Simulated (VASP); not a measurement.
# Shielding tensors and field gradients of AlHO2 (delta-AlOOH), part 2 of 3

What are the shielding tensors of AlHO2 (delta-AlOOH)? The cell has space group Pmn2_1. The start is a cell from a database of measured crystal structures.

VASP 6.6.1, plane waves and PAW; the level of theory is named at each step.

So far. Step 2 (Ground state): The cell has a gap of 5.98 eV on this mesh and a pressure of -4.2 GPa, which holds the misfit of the given cell and coordinates with this functional, and any error of cutoff, mesh and data sets. Forces of up to 0.24 eV/Å remain in these settings, with PBE data sets under LDA.

## (3) Shielding tensors

This step: chemical shifts by linear response (GIPAW), LDA; plane waves and PAW (Al, O, H) (VASP 6.6.1).

LCHIMAG computes the induced currents by linear response. It needs tightly converged orbitals and a cutoff well above the default; LEFG adds the field gradients at no cost.

Input file INCAR:

```
SYSTEM = AlHO2
PREC = Accurate
ENCUT = 560
EDIFF = 1E-09
NELM = 100
ISMEAR = 0
SIGMA = 0.01
LREAL = .FALSE.
ALGO = Normal
GGA = CA
NBANDS = 24
LWAVE = .FALSE.
LCHARG = .FALSE.
KPAR = 4
LCHIMAG = .TRUE.
LEFG = .TRUE.
DQ = 0.001
ICHIBARE = 1
LNMR_SYM_RED = .TRUE.
```

Input file POSCAR:

```
AlHO2
1.0
    2.8320300000      0.0000000000      0.0000000000
    0.0000000000      4.2241700000      0.0000000000
    0.0000000000      0.0000000000      4.7124700000
Al O H
2 4 2
Direct
    0.5000000000      0.2749000000      0.5000000000
    0.0000000000      0.7251000000      0.0000000000
    0.5000000000      0.9992000000      0.8530000000
    0.0000000000      0.0008000000      0.3530000000
    0.5000000000      0.4987000000      0.1560000000
    0.0000000000      0.5013000000      0.6560000000
    0.5000000000      0.1998000000      0.9834000000
    0.0000000000      0.8002000000      0.4834000000
```

Input file KPOINTS:

```
Automatic mesh
0
Gamma
8 6 4
0 0 0
```

The projector-augmented-wave data sets are Al, O and H (PBE family, release 64).

Run with:

```bash
$ mpirun -np 4 vasp_std
```

The program printed:

```text
[banner, memory and clock lines left out]
running    4 mpi-ranks, on    1 nodes
 distrk:  each k-point on    1 cores,    4 groups
 distr:  one band on    1 cores,    1 groups

 POSCAR found type information on POSCAR AlO H
 POSCAR found :  3 types and       8 ions
 [... a notice as in an earlier step ...]

 LDA part: xc-table for (Slater(with rela. corr.)+CA(PZ))
 , standard interpolation
 POSCAR, INCAR and KPOINTS ok, starting setup
 FFT: planning ... GRIDC
 FFT: planning ... GRID_SOFT
 FFT: planning ... GRID
 WAVECAR not read
 entering main loop
       N       E                     dE             d eps       ncg     rms          rms(c)
DAV:   1     0.135531439493E+03    0.13553E+03   -0.17817E+04  2880   0.135E+03
DAV:   2    -0.543580770614E+02   -0.18989E+03   -0.18268E+03  3696   0.280E+02
DAV:   3    -0.621160127735E+02   -0.77579E+01   -0.77351E+01  3816   0.573E+01
DAV:   4    -0.621688949911E+02   -0.52882E-01   -0.52876E-01  3272   0.549E+00
DAV:   5    -0.621694752551E+02   -0.58026E-03   -0.58023E-03  3816   0.571E-01    0.130E+01
DAV:   6    -0.575347601249E+02    0.46347E+01   -0.14537E+01  3664   0.254E+01    0.432E+00
DAV:   7    -0.574935753760E+02    0.41185E-01   -0.76311E-01  3416   0.495E+00    0.261E+00
DAV:   8    -0.574447723737E+02    0.48803E-01   -0.95236E-02  3696   0.253E+00    0.539E-01
DAV:   9    -0.574389619127E+02    0.58105E-02   -0.17271E-02  3688   0.106E+00    0.176E-01
DAV:  10    -0.574392224918E+02   -0.26058E-03   -0.19922E-03  3224   0.305E-01    0.124E-01
DAV:  11    -0.574391763065E+02    0.46185E-04   -0.41971E-04  3704   0.176E-01    0.263E-02
DAV:  12    -0.574391712600E+02    0.50465E-05   -0.40938E-05  3720   0.686E-02    0.818E-03
DAV:  13    -0.574391715244E+02   -0.26439E-06   -0.10787E-05  3432   0.227E-02    0.358E-03
DAV:  14    -0.574391713364E+02    0.18802E-06   -0.83736E-07  3632   0.908E-03    0.819E-04
DAV:  15    -0.574391713478E+02   -0.11437E-07   -0.17527E-07  3560   0.304E-03    0.453E-04
DAV:  16    -0.574391713448E+02    0.30336E-08   -0.76341E-09  3632   0.738E-04    0.111E-04
DAV:  17    -0.574391713448E+02   -0.73896E-10   -0.17554E-09  2312   0.307E-04
ion   1
     0.0000000     0.0000000     0.2703082    -0.1991155     0.0000000     0.4885489
     0.0000349     0.0000000     0.2703082    -0.1991155     0.0000000     0.4885489
     0.0000480     0.0000000     0.2703082    -0.1991155     0.0000000     0.4885489
     0.0000661     0.0000000     0.2703082    -0.1991155     0.0000000     0.4885489
     0.0000910     0.0000000     0.2703082    -0.1991155     0.0000000     0.4885489

     0.0000000     0.0000000     4.6404740    -3.1009046     0.0000000     7.1914370
     0.0000349     0.0000000     4.6404676    -3.1009004     0.0000000     7.1914274
     0.0000480     0.0000000     4.6404637    -3.1008978     0.0000000     7.1914214
     0.0000661     0.0000000     4.6404571    -3.1008934     0.0000000     7.1914113
     0.0000910     0.0000000     4.6404461    -3.1008862     0.0000000     7.1913946

ion   2
     0.0000000     0.0000000    -0.2703082    -0.1991155     0.0000000     0.4885489
     0.0000349     0.0000000    -0.2703082    -0.1991155     0.0000000     0.4885489
     0.0000480     0.0000000    -0.2703082    -0.1991155     0.0000000     0.4885489
     0.0000661     0.0000000    -0.2703082    -0.1991155     0.0000000     0.4885489
     0.0000910     0.0000000    -0.2703082    -0.1991155     0.0000000     0.4885489

     0.0000000     0.0000000    -4.6404740    -3.1009046     0.0000000     7.1914370
     0.0000349     0.0000000    -4.6404676    -3.1009004     0.0000000     7.1914274
     0.0000480     0.0000000    -4.6404637    -3.1008978     0.0000000     7.1914214
     0.0000661     0.0000000    -4.6404571    -3.1008934     0.0000000     7.1914113
     0.0000910     0.0000000    -4.6404461    -3.1008862     0.0000000     7.1913946

ion   3
     0.0000000     0.0000000    -6.0187511     0.0952593     0.0000000     8.6804113
     0.0000293     0.0000000    -6.0187510     0.0952593     0.0000000     8.6804112
     0.0000403     0.0000000    -6.0187510     0.0952593     0.0000000     8.6804111
     0.0000555     0.0000000    -6.0187509     0.0952593     0.0000000     8.6804110
     0.0000765     0.0000000    -6.0187507     0.0952593     0.0000000     8.6804107

     0.0000000     0.0000000   -20.8043365     0.5817584     0.0000000    29.7033701
     0.0000293     0.0000000   -20.8043309     0.5817582     0.0000000    29.7033622
     0.0000403     0.0000000   -20.8043271     0.5817581     0.0000000    29.7033568
     0.0000555     0.0000000   -20.8043207     0.5817579     0.0000000    29.7033477
     0.0000765     0.0000000   -20.8043100     0.5817575     0.0000000    29.7033324

ion   4
     0.0000000     0.0000000     6.0187511     0.0952593     0.0000000     8.6804113
     0.0000293     0.0000000     6.0187510     0.0952593     0.0000000     8.6804112
     0.0000403     0.0000000     6.0187510     0.0952593     0.0000000     8.6804111
     0.0000555     0.0000000     6.0187509     0.0952593     0.0000000     8.6804110
     0.0000765     0.0000000     6.0187507     0.0952593     0.0000000     8.6804107

     0.0000000     0.0000000    20.8043365     0.5817584     0.0000000    29.7033701
     0.0000293     0.0000000    20.8043309     0.5817582     0.0000000    29.7033622
     0.0000403     0.0000000    20.8043271     0.5817581     0.0000000    29.7033568
     0.0000555     0.0000000    20.8043207     0.5817579     0.0000000    29.7033477
     0.0000765     0.0000000    20.8043100     0.5817575     0.0000000    29.7033324

ion   5
     0.0000000     0.0000000     5.0034897     0.7164587     0.0000000    -0.6489433
     0.0000293     0.0000000     5.0034896     0.7164587     0.0000000    -0.6489433
     0.0000403     0.0000000     5.0034896     0.7164587     0.0000000    -0.6489433
     0.0000555     0.0000000     5.0034895     0.7164587     0.0000000    -0.6489433
     0.0000765     0.0000000     5.0034894     0.7164586     0.0000000    -0.6489433

     0.0000000     0.0000000    18.6738932     2.0128976     0.0000000    -2.5263217
     0.0000293     0.0000000    18.6738880     2.0128971     0.0000000    -2.5263210
     0.0000403     0.0000000    18.6738846     2.0128968     0.0000000    -2.5263205
     0.0000555     0.0000000    18.6738786     2.0128962     0.0000000    -2.5263197
     0.0000765     0.0000000    18.6738687     2.0128953     0.0000000    -2.5263183

ion   6
     0.0000000     0.0000000    -5.0034897     0.7164587     0.0000000    -0.6489433
     0.0000293     0.0000000    -5.0034896     0.7164587     0.0000000    -0.6489433
     0.0000403     0.0000000    -5.0034896     0.7164587     0.0000000    -0.6489433
[...]
N       E                     dE             d eps       ncg     rms
RMM:   1    -0.106307316980E+03   -0.10631E+03   -0.16311E+02  5140   0.530E+01
RMM:   2    -0.108818613525E+03   -0.25113E+01   -0.39592E+00  5694   0.766E+00
RMM:   3    -0.108937338607E+03   -0.11873E+00   -0.10363E-01  5717   0.117E+00
RMM:   4    -0.108941582707E+03   -0.42441E-02   -0.76587E-03  5723   0.254E-01
RMM:   5    -0.108941963545E+03   -0.38084E-03   -0.44440E-04  5714   0.578E-02
RMM:   6    -0.108941985653E+03   -0.22107E-04   -0.45570E-05  5732   0.151E-02
RMM:   7    -0.108941988033E+03   -0.23802E-05   -0.27895E-06  5616   0.381E-03
RMM:   8    -0.108941988184E+03   -0.15062E-06   -0.32144E-07  4471   0.107E-03
RMM:   9    -0.108941988201E+03   -0.17608E-07   -0.20424E-08  3759   0.302E-04
RMM:  10    -0.108941988202E+03   -0.11497E-08   -0.24829E-09  3364   0.114E-04
RMM:  11    -0.108941988203E+03   -0.12733E-09   -0.15656E-10  2983   0.618E-05
BDIR= 3  IDIR= 1  IQ=  0
DAV:   1    -0.128279057887E+03   -0.12828E+03   -0.16019E-10  2016   0.877E-05
DAV:   2    -0.128279057887E+03    0.46640E-10   -0.16348E-11  1832   0.273E-05
       N       E                     dE             d eps       ncg     rms
RMM:   1    -0.106332368920E+03   -0.10633E+03   -0.16320E+02  5141   0.530E+01
RMM:   2    -0.108841376550E+03   -0.25090E+01   -0.39447E+00  5693   0.766E+00
RMM:   3    -0.108959370519E+03   -0.11799E+00   -0.10301E-01  5717   0.116E+00
RMM:   4    -0.108963575956E+03   -0.42054E-02   -0.75754E-03  5723   0.253E-01
RMM:   5    -0.108963951531E+03   -0.37557E-03   -0.43878E-04  5712   0.575E-02
RMM:   6    -0.108963973301E+03   -0.21771E-04   -0.44816E-05  5716   0.150E-02
RMM:   7    -0.108963975632E+03   -0.23306E-05   -0.27371E-06  5560   0.377E-03
RMM:   8    -0.108963975779E+03   -0.14746E-06   -0.31441E-07  4388   0.106E-03
RMM:   9    -0.108963975797E+03   -0.17126E-07   -0.19903E-08  3720   0.298E-04
RMM:  10    -0.108963975798E+03   -0.11035E-08   -0.22699E-09  3329   0.112E-04
RMM:  11    -0.108963975798E+03   -0.13654E-09   -0.16025E-10  2956   0.620E-05
BDIR= 3  IDIR= 1  IQ=  1
DAV:   1    -0.128348616240E+03   -0.12835E+03   -0.26490E-02  3088   0.954E-01
DAV:   2    -0.128348726461E+03   -0.11022E-03   -0.11022E-03  3584   0.201E-01
DAV:   3    -0.128348726974E+03   -0.51337E-06   -0.51338E-06  3328   0.148E-02
DAV:   4    -0.128348726982E+03   -0.76142E-08   -0.76258E-08  3712   0.191E-03
DAV:   5    -0.128348726982E+03   -0.11823E-09   -0.14499E-09  2544   0.277E-04
       N       E                     dE             d eps       ncg     rms
RMM:   1    -0.106356411853E+03   -0.10636E+03   -0.16329E+02  5145   0.530E+01
RMM:   2    -0.108863420694E+03   -0.25070E+01   -0.39305E+00  5693   0.765E+00
RMM:   3    -0.108980719299E+03   -0.11730E+00   -0.10245E-01  5718   0.116E+00
RMM:   4    -0.108984888840E+03   -0.41695E-02   -0.74976E-03  5721   0.253E-01
RMM:   5    -0.108985259513E+03   -0.37067E-03   -0.43369E-04  5715   0.573E-02
RMM:   6    -0.108985280976E+03   -0.21463E-04   -0.44126E-05  5727   0.149E-02
RMM:   7    -0.108985283260E+03   -0.22844E-05   -0.26883E-06  5614   0.375E-03
RMM:   8    -0.108985283405E+03   -0.14449E-06   -0.30780E-07  4469   0.105E-03
RMM:   9    -0.108985283421E+03   -0.16671E-07   -0.19406E-08  3750   0.296E-04
RMM:  10    -0.108985283422E+03   -0.10730E-08   -0.22027E-09  3354   0.112E-04
RMM:  11    -0.108985283423E+03   -0.13191E-09   -0.15505E-10  2987   0.623E-05
BDIR= 3  IDIR= 2  IQ= -1
DAV:   1    -0.128286965160E+03   -0.12829E+03   -0.23990E-02  3328   0.939E-01
DAV:   2    -0.128287101055E+03   -0.13589E-03   -0.13589E-03  3552   0.227E-01
DAV:   3    -0.128287101656E+03   -0.60122E-06   -0.60121E-06  3432   0.163E-02
DAV:   4    -0.128287101665E+03   -0.90218E-08   -0.90166E-08  3568   0.211E-03
DAV:   5    -0.128287101665E+03   -0.14680E-09   -0.18119E-09  2904   0.300E-04
       N       E                     dE             d eps       ncg     rms
RMM:   1    -0.106758622587E+03   -0.10676E+03   -0.14261E+02  4933   0.525E+01
RMM:   2    -0.108950519988E+03   -0.21919E+01   -0.38781E+00  5489   0.737E+00
RMM:   3    -0.109080083926E+03   -0.12956E+00   -0.10460E-01  5502   0.115E+00
RMM:   4    -0.109084541539E+03   -0.44576E-02   -0.84496E-03  5510   0.257E-01
RMM:   5    -0.109084968528E+03   -0.42699E-03   -0.50024E-04  5527   0.589E-02
RMM:   6    -0.109084993412E+03   -0.24884E-04   -0.50004E-05  5528   0.154E-02
RMM:   7    -0.109084996317E+03   -0.29048E-05   -0.34028E-06  5337   0.392E-03
RMM:   8    -0.109084996504E+03   -0.18680E-06   -0.39811E-07  4327   0.111E-03
RMM:   9    -0.109084996525E+03   -0.21857E-07   -0.27413E-08  3559   0.313E-04
RMM:  10    -0.109084996527E+03   -0.15705E-08   -0.33089E-09  3098   0.118E-04
RMM:  11    -0.109084996527E+03   -0.17630E-09   -0.22579E-10  2634   0.622E-05
BDIR= 3  IDIR= 2  IQ=  0
DAV:   1    -0.128279057887E+03   -0.12828E+03   -0.16038E-10  2016   0.877E-05
DAV:   2    -0.128279057887E+03   -0.96861E-10   -0.16449E-11  1832   0.273E-05
       N       E                     dE             d eps       ncg     rms
RMM:   1    -0.106753617404E+03   -0.10675E+03   -0.14263E+02  4932   0.525E+01
RMM:   2    -0.108945769455E+03   -0.21922E+01   -0.38737E+00  5489   0.737E+00
RMM:   3    -0.109074989580E+03   -0.12922E+00   -0.10423E-01  5502   0.115E+00
RMM:   4    -0.109079418122E+03   -0.44285E-02   -0.83909E-03  5512   0.256E-01
RMM:   5    -0.109079840916E+03   -0.42279E-03   -0.49377E-04  5523   0.588E-02
RMM:   6    -0.109079865680E+03   -0.24763E-04   -0.50010E-05  5527   0.154E-02
RMM:   7    -0.109079868551E+03   -0.28714E-05   -0.33518E-06  5327   0.390E-03
RMM:   8    -0.109079868735E+03   -0.18366E-06   -0.39152E-07  4321   0.110E-03
RMM:   9    -0.109079868756E+03   -0.21406E-07   -0.26821E-08  3538   0.310E-04
RMM:  10    -0.109079868758E+03   -0.15134E-08   -0.30359E-09  3077   0.117E-04
RMM:  11    -0.109079868758E+03   -0.18909E-09   -0.23925E-10  2621   0.628E-05
BDIR= 3  IDIR= 2  IQ=  1
DAV:   1    -0.128270878542E+03   -0.12827E+03   -0.23992E-02  3328   0.939E-01
DAV:   2    -0.128271014154E+03   -0.13561E-03   -0.13561E-03  3560   0.227E-01
DAV:   3    -0.128271014745E+03   -0.59129E-06   -0.59131E-06  3416   0.162E-02
DAV:   4    -0.128271014754E+03   -0.88642E-08   -0.88460E-08  3584   0.210E-03
DAV:   5    -0.128271014754E+03   -0.20913E-09   -0.17685E-09  2864   0.299E-04
       N       E                     dE             d eps       ncg     rms
RMM:   1    -0.106748987644E+03   -0.10675E+03   -0.14263E+02  4933   0.525E+01
RMM:   2    -0.108940431128E+03   -0.21914E+01   -0.38680E+00  5488   0.737E+00
RMM:   3    -0.109069228078E+03   -0.12880E+00   -0.10375E-01  5502   0.115E+00
RMM:   4    -0.109073621431E+03   -0.43934E-02   -0.83211E-03  5515   0.256E-01
RMM:   5    -0.109074039544E+03   -0.41811E-03   -0.48814E-04  5525   0.586E-02
RMM:   6    -0.109074063969E+03   -0.24425E-04   -0.49320E-05  5535   0.153E-02
RMM:   7    -0.109074066794E+03   -0.28255E-05   -0.32987E-06  5337   0.388E-03
RMM:   8    -0.109074066975E+03   -0.18027E-06   -0.38449E-07  4328   0.109E-03
RMM:   9    -0.109074066996E+03   -0.20940E-07   -0.26232E-08  3558   0.308E-04
RMM:  10    -0.109074066997E+03   -0.14780E-08   -0.29648E-09  3099   0.116E-04
RMM:  11    -0.109074066997E+03   -0.18389E-09   -0.23170E-10  2634   0.627E-05
       N       E                     dE             d eps       ncg     rms
RLQ:   1    -0.138663453399E+01   -0.13866E+01   -0.22756E+00  4462   0.586E+00
RLQ:   2    -0.143289218708E+01   -0.46258E-01   -0.66640E-02  5302   0.950E-01
RLQ:   3    -0.143445108296E+01   -0.15589E-02   -0.18273E-03  5466   0.139E-01
RLQ:   4    -0.143450773547E+01   -0.56653E-04   -0.90157E-05  5483   0.276E-02
RLQ:   5    -0.143451144382E+01   -0.37084E-05   -0.57692E-06  5108   0.615E-03
RLQ:   6    -0.143451167219E+01   -0.22837E-06   -0.44587E-07  4565   0.154E-03
RLQ:   7    -0.143451169302E+01   -0.20833E-07   -0.29239E-08  3862   0.395E-04
RLQ:   8    -0.143451169436E+01   -0.13336E-08   -0.27697E-09  3202   0.129E-04
RLQ:   9    -0.143451169450E+01   -0.14139E-09   -0.18337E-10  2645   0.631E-05
```

Wall time 13 min (4 MPI ranks of AMD EPYC 7R43, shared host); peak memory 2.1 GiB; 51 min of CPU time.

(Part 2 of 3 ends here.)

[Lines on the potential files, build, host, timing and source positions are cut from VASP's logs without a mark.]

[Logs are printed without paths, hosts, clocks, repeated set-up lines and the standing remarks that a program may print on its own settings, such as how far it seeks lower states.]

[Hosts, paths, dates, database ids (printed as entryN), source tags and the programs' standing remarks are cut or masked in the printed files.]
